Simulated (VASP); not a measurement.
# LiCa4F8 (a cell with a defect) in VASP: notebook, part 3 of 3

VASP 6.6.1.

**5. Molecular dynamics, PBE**

Contents of INCAR:

```
PREC = Accurate ; ENCUT = 520
EDIFF = 1E-5 ; ISMEAR = -1
SIGMA = 0.05 ; LREAL = False
LASPH = True ; NELM = 100
ALGO = Normal ; ISIF = 2
LWAVE = False ; LCHARG = False
GGA = PE ; NELECT = 98.0
IBRION = 0 ; NSW = 40
POTIM = 6.0 ; TEBEG = 1680.0
TEEND = 1680.0 ; ISYM = 0
NELMIN = 4 ; RANDOM_SEED = 823781 0 0
MDALGO = 2 ; SMASS = 0
```

Contents of KPOINTS:

```
Automatic mesh
0
Gamma
  2 2 2
```

Contents of POSCAR:

```
LiCa4F8
1.0
    5.2991000000      0.0000000000      0.0000000000
    0.0000000000      5.2991000000      0.0000000000
    0.0000000000      0.0000000000      5.2991000000
Ca F Li
4 8 1
Direct
   -0.0282926200      0.0485086500     -0.0892136800
    0.4508006900      0.5477458800     -0.1008036700
    0.4827064600      0.0322934900      0.3998378600
   -0.0137127200      0.5017489100      0.3677987200
    0.2139651900      0.2811606700      0.1443878800
    0.6771726800      0.7217095500      0.5629012100
    0.7656694100      0.7101592500      0.1128295100
    0.2825151300      0.2553231800      0.6593733200
    0.7542747200      0.2710119700      0.6138055200
    0.3035519500      0.7643315400      0.1687165800
    0.1666975900      0.7859659000      0.6475949200
    0.7029427500      0.2681591800      0.1529813600
    0.4822874800      0.4887272700      0.4101671100
```

Potentials or basis: VASP PAW PBE potentials, release 64 (Ca_sv, F, Li_sv).

Launch:

```sh
> cat potpaw_PBE.64/Ca_sv/POTCAR potpaw_PBE.64/F/POTCAR potpaw_PBE.64/Li_sv/POTCAR > POTCAR
> mpirun -np 1 vasp_std > vasp.out
```

OUTCAR:

```text
PREC = Accurate
   ENCUT = 520
   EDIFF = 1E-5
   ISMEAR = -1
   LREAL = False
   LASPH = True
   NELM = 100
   ISIF = 2
   GGA = PE
   NELECT = 98.0
   IBRION = 0
   NSW = 40
   POTIM = 6.0
   TEBEG = 1680.0
   ISYM = 0
   NELMIN = 4

 ion  position               nearest neighbor table
   1  0.972  0.049  0.911-   5 2.17  11 2.22  12 2.24   9 2.28   7 2.36   8 2.39
   2  0.451  0.548  0.899-  10 1.99   7 2.19   8 2.19   5 2.29   6 2.34  11 2.37  12 2.41  13 2.62
                            13 2.73
   3  0.483  0.032  0.400-   8 2.10  10 2.10   6 2.13  12 2.15   9 2.23   5 2.37  13 2.42  11 2.50
                            13 2.88
   4  0.986  0.502  0.368-   5 2.06   7 2.10   9 2.17  12 2.25   6 2.26  11 2.32  10 2.42  13 2.64
                            13 2.68
   5  0.214  0.281  0.144-   4 2.06   1 2.17   2 2.29   3 2.37
   6  0.677  0.722  0.563-  13 1.80   3 2.13   4 2.26   2 2.34
   7  0.766  0.710  0.113-   4 2.10   2 2.19   1 2.36
   8  0.283  0.255  0.659-  13 2.10   3 2.10   2 2.19   1 2.39
   9  0.754  0.271  0.614-  13 2.14   4 2.17   3 2.23   1 2.28
  10  0.304  0.764  0.169-   2 1.99   3 2.10  13 2.16   4 2.42
  11  0.167  0.786  0.648-   1 2.22   4 2.32   2 2.37   3 2.50
  12  0.703  0.268  0.153-  13 2.14   3 2.15   1 2.24   4 2.25   2 2.41
  13  0.482  0.489  0.410-   6 1.80   8 2.10   9 2.14  12 2.14  10 2.16   3 2.42   2 2.62   4 2.64
                             4 2.68   2 2.73   3 2.88

IMPORTANT INFORMATION: All symmetrisations will be switched off!
NOSYMM: (Re-)initialisation of all symmetry stuff for point group C_1.

[... 308 lines left out ...]
  ENERGY OF THE ELECTRON-ION-THERMOSTAT SYSTEM (eV)
  ---------------------------------------------------
% ion-electron   TOTEN  =       -72.463400  see above
  kinetic energy EKIN   =         2.228742
  kin. lattice  EKIN_LAT=         0.000000  (temperature 1436.85 K)
  nose potential ES     =         0.006805
  nose kinetic   EPS    =         0.000105
  ---------------------------------------------------
  total energy   ETOTAL =       -70.227747 eV

[... ionic steps 4 to 37 ...]

--------------------------------------- Ionic step       38  -------------------------------------------

 number of electron      97.9999982 magnetization

------------------------ aborting loop because EDIFF is reached ----------------------------------------
[... 109 lines left out ...]
--------------------------------------- Ionic step       40  -------------------------------------------

 number of electron      97.9999970 magnetization

 Free energy of the ion-electron system (eV)
  ---------------------------------------------------
  ext. energy  EPLUGINS =         0.00000000
  ---------------------------------------------------
  free energy    TOTEN  =       -71.56799359 eV

  energy without entropy =      -71.56799359  energy(sigma->0) =      -71.56799359

 E-fermi :   1.4636     XC(G=0): -10.1886

 val. band max:        0.1894742617   @ k =   0.0000   0.0000   0.0000
 cond. band min:       7.2094254259   @ k =   0.0000   0.0000   0.0000
 fundamental gap:      7.0199511642
 Fermi energy:         1.4635510648

 k-point     1 :       0.0000    0.0000    0.0000
  band No.  band energies     occupation
      1     -42.7112      2.00000
      2     -35.8941      2.00000
      3     -35.6356      2.00000
      4     -35.1336      2.00000
      5     -34.8449      2.00000
      6     -21.6576      2.00000
[... 523 lines left out ...]
  ENERGY OF THE ELECTRON-ION-THERMOSTAT SYSTEM (eV)
  ---------------------------------------------------
% ion-electron   TOTEN  =       -71.567994  see above
  kinetic energy EKIN   =         2.952704
  kin. lattice  EKIN_LAT=         0.000000  (temperature 1903.58 K)
  nose potential ES     =        -1.631039
  nose kinetic   EPS    =         0.010840
  ---------------------------------------------------
  total energy   ETOTAL =       -70.235488 eV
```

OSZICAR:

```text
N       E                     dE             d eps       ncg     rms          rms(c)
DAV:   1     0.119686053932E+04    0.11969E+04   -0.52396E+04   928   0.177E+03
DAV:   2     0.238010451039E+02   -0.11731E+04   -0.11496E+04  1190   0.526E+02
[... 415 lines left out ...]
DAV:   4    -0.715685463418E+02    0.34817E-02   -0.19539E-02  1096   0.862E-01    0.473E-01
DAV:   5    -0.715679677409E+02    0.57860E-03   -0.26472E-03  1216   0.307E-01    0.256E-01
DAV:   6    -0.715679438693E+02    0.23872E-04   -0.19733E-03  1120   0.295E-01    0.354E-02
DAV:   7    -0.715679897808E+02   -0.45911E-04   -0.48346E-04  1136   0.118E-01    0.270E-02
DAV:   8    -0.715679935878E+02   -0.38070E-05   -0.45855E-05  1032   0.366E-02
     40 T=  1904. E= -.70235488E+02 F= -.71567994E+02 E0= -.71567994E+02  EK= 0.29527E+01 SP= -.16E+01 SK= 0.11E-01
```

CONTCAR:

```text
LiCa4F8
   1.00000000000000
     5.2991000000000001    0.0000000000000000    0.0000000000000000
     0.0000000000000000    5.2991000000000001    0.0000000000000000
     0.0000000000000000    0.0000000000000000    5.2991000000000001
  Ca              F               Li
     4     8     1
Direct
     0.9738222672986692    0.0051693682675116    0.8749102958734257
     0.4537765530814507    0.4617485892404259    0.8515429704181388
[... 26 lines left out ...]
           1
   6.00000000000000
 -0.31975905E+00 -0.64511730E-02 -0.71638542E-02 -0.31295153E+00
  0.98321292E+00  0.68661091E-02  0.86630863E+00
  0.45189085E+00  0.46020410E+00  0.85738283E+00
  0.50345933E+00  0.33255655E-01  0.36153319E+00
  0.93007145E+00  0.51673367E+00  0.43424146E+00
  0.19659326E+00  0.32775306E+00  0.15016607E+00
  0.71340687E+00  0.76694590E+00  0.67106895E+00
[... 31 lines left out ...]
  0.00000000E+00  0.00000000E+00  0.00000000E+00
  0.00000000E+00  0.00000000E+00  0.00000000E+00
```

It took 16 min on 1 thread of Intel Xeon 6975P-C (Granite Rapids), shared host; peak memory 0.33 GiB.

Step by step:
| step | potential energy change (eV) | largest force (eV/Å) | pressure (GPa) | volume (Å³) | temperature (K) |
| --- | --- | --- | --- | --- | --- |
| 1 | 0.0000 | 2.5118 | 14.16 | 148.80 | 1735 |
| 2 | -0.0071 | 2.4509 | 14.59 | 148.80 | 1687 |
| 3 | 0.4101 | 2.7521 | 15.85 | 148.80 | 1437 |
| 4 | 0.7596 | 3.3767 | 16.46 | 148.80 | 1227 |
| 5 | 0.6900 | 3.3296 | 15.57 | 148.80 | 1275 |
| 6 | 0.3440 | 3.5552 | 13.59 | 148.80 | 1496 |
| 7 | 0.1447 | 2.7577 | 12.12 | 148.80 | 1645 |
| 8 | 0.1783 | 2.9697 | 11.81 | 148.80 | 1659 |
| 9 | 0.2055 | 3.1306 | 11.95 | 148.80 | 1665 |
| 10 | 0.1987 | 2.9292 | 12.34 | 148.80 | 1678 |
| 11 | 0.4077 | 2.9385 | 13.49 | 148.80 | 1559 |
| 12 | 0.8361 | 4.3285 | 15.35 | 148.80 | 1318 |
| 13 | 1.1110 | 4.6030 | 16.91 | 148.80 | 1164 |
| 14 | 1.0991 | 3.3089 | 17.53 | 148.80 | 1206 |
| 15 | 0.7536 | 2.9411 | 16.67 | 148.80 | 1441 |
| 16 | 0.5601 | 3.4467 | 15.74 | 148.80 | 1632 |
| 17 | 0.4272 | 3.0878 | 15.09 | 148.80 | 1769 |
| 18 | 0.4322 | 3.3720 | 15.31 | 148.80 | 1804 |
| 19 | 0.8123 | 5.1576 | 16.93 | 148.80 | 1630 |
| 20 | 0.8984 | 4.7863 | 17.68 | 148.80 | 1633 |
| 21 | 0.6115 | 2.9742 | 16.96 | 148.80 | 1807 |
| 22 | 0.9895 | 4.8647 | 17.75 | 148.80 | 1662 |
| 23 | 1.0038 | 4.9301 | 17.92 | 148.80 | 1675 |
| 24 | 0.6909 | 3.5291 | 17.55 | 148.80 | 1896 |
| 25 | 0.6147 | 2.6796 | 17.68 | 148.80 | 1970 |
| 26 | 0.9272 | 4.7439 | 18.36 | 148.80 | 1818 |
| 27 | 1.0803 | 5.5016 | 18.17 | 148.80 | 1731 |
| 28 | 1.0426 | 4.2155 | 17.41 | 148.80 | 1749 |
| 29 | 1.1353 | 4.0186 | 17.27 | 148.80 | 1699 |
| 30 | 1.3013 | 3.8407 | 17.48 | 148.80 | 1597 |
| 31 | 1.5507 | 3.1157 | 17.67 | 148.80 | 1426 |
| 32 | 2.0340 | 5.1046 | 18.09 | 148.80 | 1155 |
| 33 | 2.0833 | 4.8018 | 17.55 | 148.80 | 1139 |
| 34 | 1.6591 | 3.7123 | 16.62 | 148.80 | 1392 |
| 35 | 1.6804 | 3.4481 | 17.74 | 148.80 | 1396 |
| 36 | 2.2767 | 4.7736 | 20.60 | 148.80 | 1106 |
| 37 | 2.0355 | 5.6117 | 20.78 | 148.80 | 1302 |
| 38 | 0.9202 | 2.9827 | 17.85 | 148.80 | 1998 |
| 39 | 0.6462 | 2.6755 | 16.45 | 148.80 | 2241 |
| 40 | 1.3055 | 3.8156 | 17.30 | 148.80 | 1904 |

Caveat: the k mesh is coarse (spacing up to 0.59 Å⁻¹), so the values aren't converged; the cell carries a net charge on a neutralising background, which shifts energy and pressure; the cell is charged against a uniform background, so pressure and absolute levels hang on convention; the cutoff is under 1.25 times the usual one of these potentials, so pressure, stress and relaxed cells hold a basis-set (Pulay) error.
